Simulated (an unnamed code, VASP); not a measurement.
Given: the input of a run of VASP 6.6.1 on AgRh.

The input INCAR:

```
  ALGO = Normal
  EDIFF = 1E-7
  ENCUT = 520
  GGA = PS
  ISIF = 2
  ISMEAR = -1
  LASPH = True
  LCHARG = False
  LREAL = False
  LWAVE = False
  NBANDS = 20
  NELM = 60
  PREC = Accurate
  SIGMA = 0.05
```

KPOINTS

```
k-points
0
Gamma
  11 11 6
```

File POSCAR:

```
AgRh
1.0
    2.7775881998      0.0000000000      0.0000000000
   -1.3887940999      2.4054619423      0.0000000000
    0.0000000000      0.0000000000      4.8086020000
Ag Rh
1 1
Direct
   -0.0272880000     -0.0047970000      0.5034490000
    0.6713290000      0.3145220000     -0.0088590000
```

Potentials or basis: VASP PAW PBE potentials, release 64 (Ag, Rh_pv).

Run with:

```bash
$ cat potpaw_PBE.64/Ag/POTCAR potpaw_PBE.64/Rh_pv/POTCAR > POTCAR
$ mpirun -np 1 vasp_std > vasp.out
```

Problem. Set up the same calculation for the unnamed code. Potentials there: unnamed-code PAW.

Solution. As run (the cutoff follows the program's own potentials):

The input input.yaml:

```yaml
crystal:
  lattice:
    - [2.7775881998, 0.0, 0.0]
    - [-1.3887940999, 2.4054619423, 0.0]
    - [0.0, 0.0, 4.808602]
  atoms:
    - { symbol: Ag, position: [-0.027288, -0.004797, 0.503449] }
    - { symbol: Rh, position: [0.671329, 0.314522, -0.008859] }
hamiltonian:
  xc: pbesol
  pseudopotentials: { kind: paw }
kpoints:
  mp_grid: { grid: [11, 11, 6] }
scf:
  occupations: { method: fermi_dirac, width: 0.05 }
output:
  forces: true
  stress: true
  eigenvalues: true
```

Potentials or basis: unnamed-code PAW.

The run is started by

```console
$ dft run input.yaml --threads 1 --pin off --max-ram 3584MiB --backend cpu --events-out ev --progress --plain --runs-dir out
```

Both were run:

|  | VASP | unnamed code | unnamed code less VASP |
| --- | --- | --- | --- |
| gap on the k mesh at the Fermi level (eV) | none | none | - |
| pressure (GPa) | -10.4 | -10.2 | +0.15 |
| largest component of the traceless stress (GPa) | 0.52 | 0.51 | -0.002 |
| rms of the force components (eV/Å) | 0.223 | 0.224 | +0.0010 |

Atom by atom the forces differ by 0.001 eV/Å (rms over components). A gap of «none» marks a metal or a gap that the smearing closes. With one functional, cell and mesh, what is left measures potentials, basis and numerics. The two sets of potentials don't hold the same shells in valence.

Caveats: the PAW data sets were made with another functional, which shifts forces and pressure a little (VASP); the PAW data sets come from PBE, with cores solved anew for the run's functional, which leaves a small shift of forces and pressure (unnamed code).

Cost of the runs:

|  | VASP | unnamed code |
| --- | --- | --- |
| wall time | not given | 12 s |
| run on | 1 core | 1 thread |
| processor | Intel Xeon Platinum 8488C (Sapphire Rapids) | Intel Xeon at 2.3 GHz |
| launch command | `mpirun -np 1 vasp_std > vasp.out` | `dft run input.yaml --threads 1 --pin off --max-ram 3584MiB --backend cpu --events-out ev --progress --plain --runs-dir out` |

Each time is that of a single run on a host shared with other jobs, which can slow it. A run may also have computed things that aren't shown. The unnamed code was a development build.
